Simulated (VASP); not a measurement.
# MnCoGe (P6_3/mmc) in VASP: notebook, part 3 of 3

VASP 6.6.1. Earlier steps stand in the parts before.

### 6 Single point, PBEsol, collinear spin, ferromagnetic start

This run uses another cell than the first one, of 12.43 Å³/atom.

Contents of INCAR:

```
SYSTEM = MnCoGe
  PREC = Accurate
  ENCUT = 520
  EDIFF = 1E-6
  ISMEAR = -1
  SIGMA = 0.05
  LREAL = .False.
  LASPH = .True.
  NELM = 150
  ALGO = Normal
  ISIF = 2
  LWAVE = .False.
  LCHARG = .True.
  ISPIN = 2
  MAGMOM = 0 0 2.5 2.5 5 5
  LORBIT = 11
  NUPDOWN = 15.0
  LMAXMIX = 4
  GGA = PS
  LELF = .True.
  LVHAR = .True.
  NBANDS = 49
```

Contents of KPOINTS:

```
Automatic mesh
0
Gamma
  6 6 5
  0 0 0
```

Contents of POSCAR:

```
MnCoGe
1.0
    4.0911399262      0.0000000000      0.0000000000
   -2.0455699631      3.5430311065      0.0000000000
    0.0000000000      0.0000000000      5.1438820000
Ge Co Mn
2 2 2
Direct
    0.3333333333      0.6666666667      0.2500000000
    0.6666666667      0.3333333333      0.7500000000
    0.6666666667      0.3333333333      0.2500000000
    0.3333333333      0.6666666667      0.7500000000
    0.0000000000      0.0000000000      0.5000000000
    0.0000000000      0.0000000000      0.0000000000
```

Potentials or basis: VASP PAW PBE potentials, release 64 (Ge_d, Co, Mn_pv).

The run is started by

```bash
$ cat potpaw_PBE.64/Ge_d/POTCAR potpaw_PBE.64/Co/POTCAR potpaw_PBE.64/Mn_pv/POTCAR > POTCAR
$ mpirun -np 1 vasp_std > vasp.out
```

OUTCAR:

```text
SYSTEM = MnCoGe
   PREC = Accurate
   ENCUT = 520
   EDIFF = 1E-6
   ISMEAR = -1
   LREAL = .False.
   LASPH = .True.
   NELM = 150
   ISIF = 2
   ISPIN = 2
   LORBIT = 11
   NUPDOWN = 15.0
   GGA = PS

 ion  position               nearest neighbor table
   1  0.333  0.667  0.250-   3 2.36   3 2.36   3 2.36   4 2.57   4 2.57   5 2.69   6 2.69   6 2.69
                             5 2.69   6 2.69   5 2.69
   2  0.667  0.333  0.750-   4 2.36   4 2.36   4 2.36   3 2.57   3 2.57   5 2.69   6 2.69   5 2.69
                             6 2.69   5 2.69   6 2.69
   3  0.667  0.333  0.250-   1 2.36   1 2.36   1 2.36   2 2.57   2 2.57   5 2.69   6 2.69   5 2.69
                             6 2.69   5 2.69   6 2.69
   4  0.333  0.667  0.750-   2 2.36   2 2.36   2 2.36   1 2.57   1 2.57   5 2.69   6 2.69   6 2.69
                             5 2.69   6 2.69   5 2.69
   5  0.000  0.000  0.500-   6 2.57   6 2.57   3 2.69   4 2.69   1 2.69   2 2.69   1 2.69   4 2.69
                             2 2.69   3 2.69   2 2.69   3 2.69   1 2.69   4 2.69
   6  0.000  0.000  0.000-   5 2.57   5 2.57   3 2.69   4 2.69   1 2.69   2 2.69   1 2.69   4 2.69
                             2 2.69   3 2.69   2 2.69   3 2.69   1 2.69   4 2.69

  LATTYP: Found a hexagonal cell.
 ALAT       =     4.0911399262
 C/A-ratio  =     1.2573224316

  Lattice vectors:

 A1 = (   4.0911399262,   0.0000000000,   0.0000000000)
 A2 = (  -2.0455699631,   3.5430311065,   0.0000000000)
 A3 = (   0.0000000000,   0.0000000000,   5.1438820000)

Analysis of symmetry for initial positions (statically):
=====================================================================
 Subroutine PRICEL returns:
 Original cell was already a primitive cell.

 Routine SETGRP: Setting up the symmetry group for a
 hexagonal supercell.

 Subroutine GETGRP returns: Found 24 space group operations
 (whereof 12 operations were pure point group operations)
 out of a pool of 24 trial point group operations.

The static configuration has the point symmetry D_3d.
 The point group associated with its full space group is D_6h.

Analysis of symmetry for dynamics (positions and initial velocities):
[... 192 lines left out ...]
      4     -39.7262      1.00000
      5     -39.7262      1.00000
      6     -39.6580      1.00000
[... 1060 lines left out ...]
     47      16.9202      0.00000
     48      17.3133      0.00000
 Fermi energy:         8.7804767298

 spin component 2

 k-point     1 :       0.0000    0.0000    0.0000
  band No.  band energies     occupation
      1     -35.7156      1.00000
      2     -35.5235      1.00000
      3     -35.5235      1.00000
      4     -35.4885      1.00000
      5     -35.4885      1.00000
      6     -35.4025      1.00000
[... 1060 lines left out ...]
     47      18.4859      0.00000
     48      18.8143      0.00000
 [bands above 48 left out]

------------------------ aborting loop because EDIFF is reached ----------------------------------------

  FORCE on cell =-STRESS in cart. coord.  units (eV):
  Direction    XX          YY          ZZ          XY          YZ          ZX
  --------------------------------------------------------------------------------------
  -------------------------------------------------------------------------------------
  Total       16.8117490     16.8117490     14.5366686      0.0000000      0.0000000      0.0000000
  in kB      361.2544315    361.2544315    312.3670212      0.0000000      0.0000000      0.0000000
  external PRESSURE =     344.9586280 kB  Pullay stress =       0.0000000 kB

 VOLUME and BASIS-vectors are now :
 -----------------------------------------------------------------------------
  energy-cutoff  :      520.00
  volume of cell :       74.56
      direct lattice vectors                 reciprocal lattice vectors
     4.091139926  0.000000000  0.000000000     0.244430652  0.141122103  0.000000000
    -2.045569963  3.543031106  0.000000000     0.000000000  0.282244206  0.000000000
     0.000000000  0.000000000  5.143882000     0.000000000  0.000000000  0.194405704

 POSITION                                       TOTAL-FORCE (eV/Angst)
 -----------------------------------------------------------------------------------
     -0.00000      2.36202      1.28597         0.000000      0.000000      0.000000
      2.04557      1.18101      3.85791        -0.000000      0.000000      0.000000
      2.04557      1.18101      1.28597        -0.000000      0.000000      0.000000
     -0.00000      2.36202      3.85791         0.000000     -0.000000      0.000000
      0.00000      0.00000      2.57194        -0.000000      0.000000      0.000000
      0.00000      0.00000      0.00000        -0.000000      0.000000      0.000000
 -----------------------------------------------------------------------------------
    total drift:                                0.000000     -0.000000      0.000000

  FREE ENERGIE OF THE ION-ELECTRON SYSTEM (eV)
  ---------------------------------------------------
  free  energy   TOTEN  =       -38.5332870491 eV

  energy  without entropy=      -38.4795885184  energy(sigma->0) =      -38.50643778

 total charge

# of ion       s       p       d       tot
------------------------------------------
    1        1.158   1.398  10.102  12.657
    2        1.158   1.398  10.102  12.657
    3        0.476   0.552   7.223   8.251
    4        0.476   0.552   7.223   8.251
    5        0.321   6.318   5.013  11.653
    6        0.321   6.318   5.013  11.653
--------------------------------------------------
tot          3.910  16.536  44.675  65.122

 magnetization (x)

# of ion       s       p       d       tot
------------------------------------------
    1        0.117   0.256   0.048   0.421
    2        0.117   0.256   0.048   0.421
    3        0.060   0.136   2.195   2.392
    4        0.060   0.136   2.195   2.392
    5        0.052   0.105   3.964   4.121
    6        0.052   0.105   3.964   4.121
--------------------------------------------------
tot          0.459   0.994  12.414  13.867
```

OSZICAR:

```text
N       E                     dE             d eps       ncg     rms          rms(c)
DAV:   1     0.818451484896E+03    0.81845E+03   -0.33876E+04  5308   0.344E+03
DAV:   2     0.881472405931E+02   -0.73030E+03   -0.70233E+03  4116   0.803E+02
DAV:   3    -0.369287849066E+02   -0.12508E+03   -0.12193E+03  4197   0.232E+02
DAV:   4    -0.441267637973E+02   -0.71980E+01   -0.71268E+01  4705   0.611E+01
DAV:   5    -0.443010285730E+02   -0.17426E+00   -0.17415E+00  4817   0.103E+01    0.299E+01
DAV:   6    -0.466926445182E+02   -0.23916E+01   -0.79400E+01  4562   0.102E+02    0.426E+01
DAV:   7    -0.388842385185E+02    0.78084E+01   -0.51730E+01  4812   0.695E+01    0.165E+01
DAV:   8    -0.385605053350E+02    0.32373E+00   -0.42708E+00  5207   0.235E+01    0.776E+00
DAV:   9    -0.385696466137E+02   -0.91413E-02   -0.52364E-01  4740   0.588E+00    0.407E+00
DAV:  10    -0.385326749044E+02    0.36972E-01   -0.99453E-02  5199   0.258E+00    0.106E+00
DAV:  11    -0.385333726436E+02   -0.69774E-03   -0.17577E-02  4894   0.109E+00    0.391E-01
DAV:  12    -0.385333281807E+02    0.44463E-04   -0.32709E-03  4656   0.635E-01    0.223E-01
DAV:  13    -0.385332769354E+02    0.51245E-04   -0.48291E-04  5085   0.251E-01    0.929E-02
DAV:  14    -0.385332871175E+02   -0.10182E-04   -0.10821E-04  4443   0.614E-02    0.290E-02
DAV:  15    -0.385332882495E+02   -0.11320E-05   -0.11962E-05  4432   0.256E-02    0.147E-02
DAV:  16    -0.385332871477E+02    0.11018E-05   -0.13974E-06  2618   0.121E-02    0.423E-03
DAV:  17    -0.385332870491E+02    0.98576E-07   -0.47177E-07  2181   0.469E-03
   1 F= -.38533287E+02 E0= -.38506438E+02  d E =-.536985E-01  mag=    15.0000
```

It took 3.7 min on 1 thread of AMD EPYC 7R13, shared host; peak memory 0.25 GiB.

What came out:

```
Free energy                                           : -38.5333 eV
Pressure                                              : 34.5 GPa
Net moment                                            : 15.00 μB per cell
Site moments                                          : Ge +0.42; Co +2.39; Mn +4.12 μB
Valence electrons inside the program's atomic spheres : Ge 12.66; Co 8.25; Mn 11.65
```

Caveat: the cell stands under pressure; the PAW data sets were made with another functional, which shifts forces and pressure a little; the total moment is fixed, so each spin has its own Fermi level.

### 7 The runs side by side

```csv
level,potentials or basis,spin,fixed moment (μB),cell,k mesh,gap on the mesh (eV),pressure (GPa),moment (μB)
LDA,"VASP PAW LDA potentials, release 64 (Ge_d, Co, Mn_pv)","collinear, ferromagnetic start",-,"a = 3.978, b = 3.978, c = 4.945 Å, angles 90.0, 90.0, 120.0°, 6 atoms",8 × 8 × 5,none,0.0,5.11
PBEsol,"VASP PAW PBE potentials, release 64 (Ge_d, Co, Mn_pv)","collinear, ferrimagnetic start",-,"a = 4.091, b = 4.091, c = 5.144 Å, angles 90.0, 90.0, 120.0°, 6 atoms",8 × 8 × 5,none,-7.8,0.00
PBEsol,"VASP PAW PBE potentials, release 64 (Ge_d, Co, Mn_pv)","collinear, ferromagnetic start",9.0,"a = 4.091, b = 4.091, c = 5.144 Å, angles 90.0, 90.0, 120.0°, 6 atoms",6 × 6 × 5,-,-0.5,9.00
PBEsol,"VASP PAW PBE potentials, release 64 (Ge_d, Co, Mn_pv)","collinear, ferromagnetic start",12.0,"a = 4.091, b = 4.091, c = 5.144 Å, angles 90.0, 90.0, 120.0°, 6 atoms",6 × 6 × 5,-,15.1,12.00
PBEsol,"VASP PAW PBE potentials, release 64 (Ge_d, Co, Mn_pv)","collinear, ferromagnetic start",15.0,"a = 4.091, b = 4.091, c = 5.144 Å, angles 90.0, 90.0, 120.0°, 6 atoms",6 × 6 × 5,-,34.5,15.00
```

Alike in all rows: task single point; cutoff (eV) 520; smearing fermi-dirac 0.05 eV.

Caveats: the PAW data sets were made with another functional, which shifts forces and pressure a little (at least some runs); the total moment is fixed, so each spin has its own Fermi level (at least some runs); the cell stands under pressure (at least some runs); the cell stands under tension (at least some runs).

Total energies depend on the potentials used, so only differences within one code and one set of settings carry meaning.
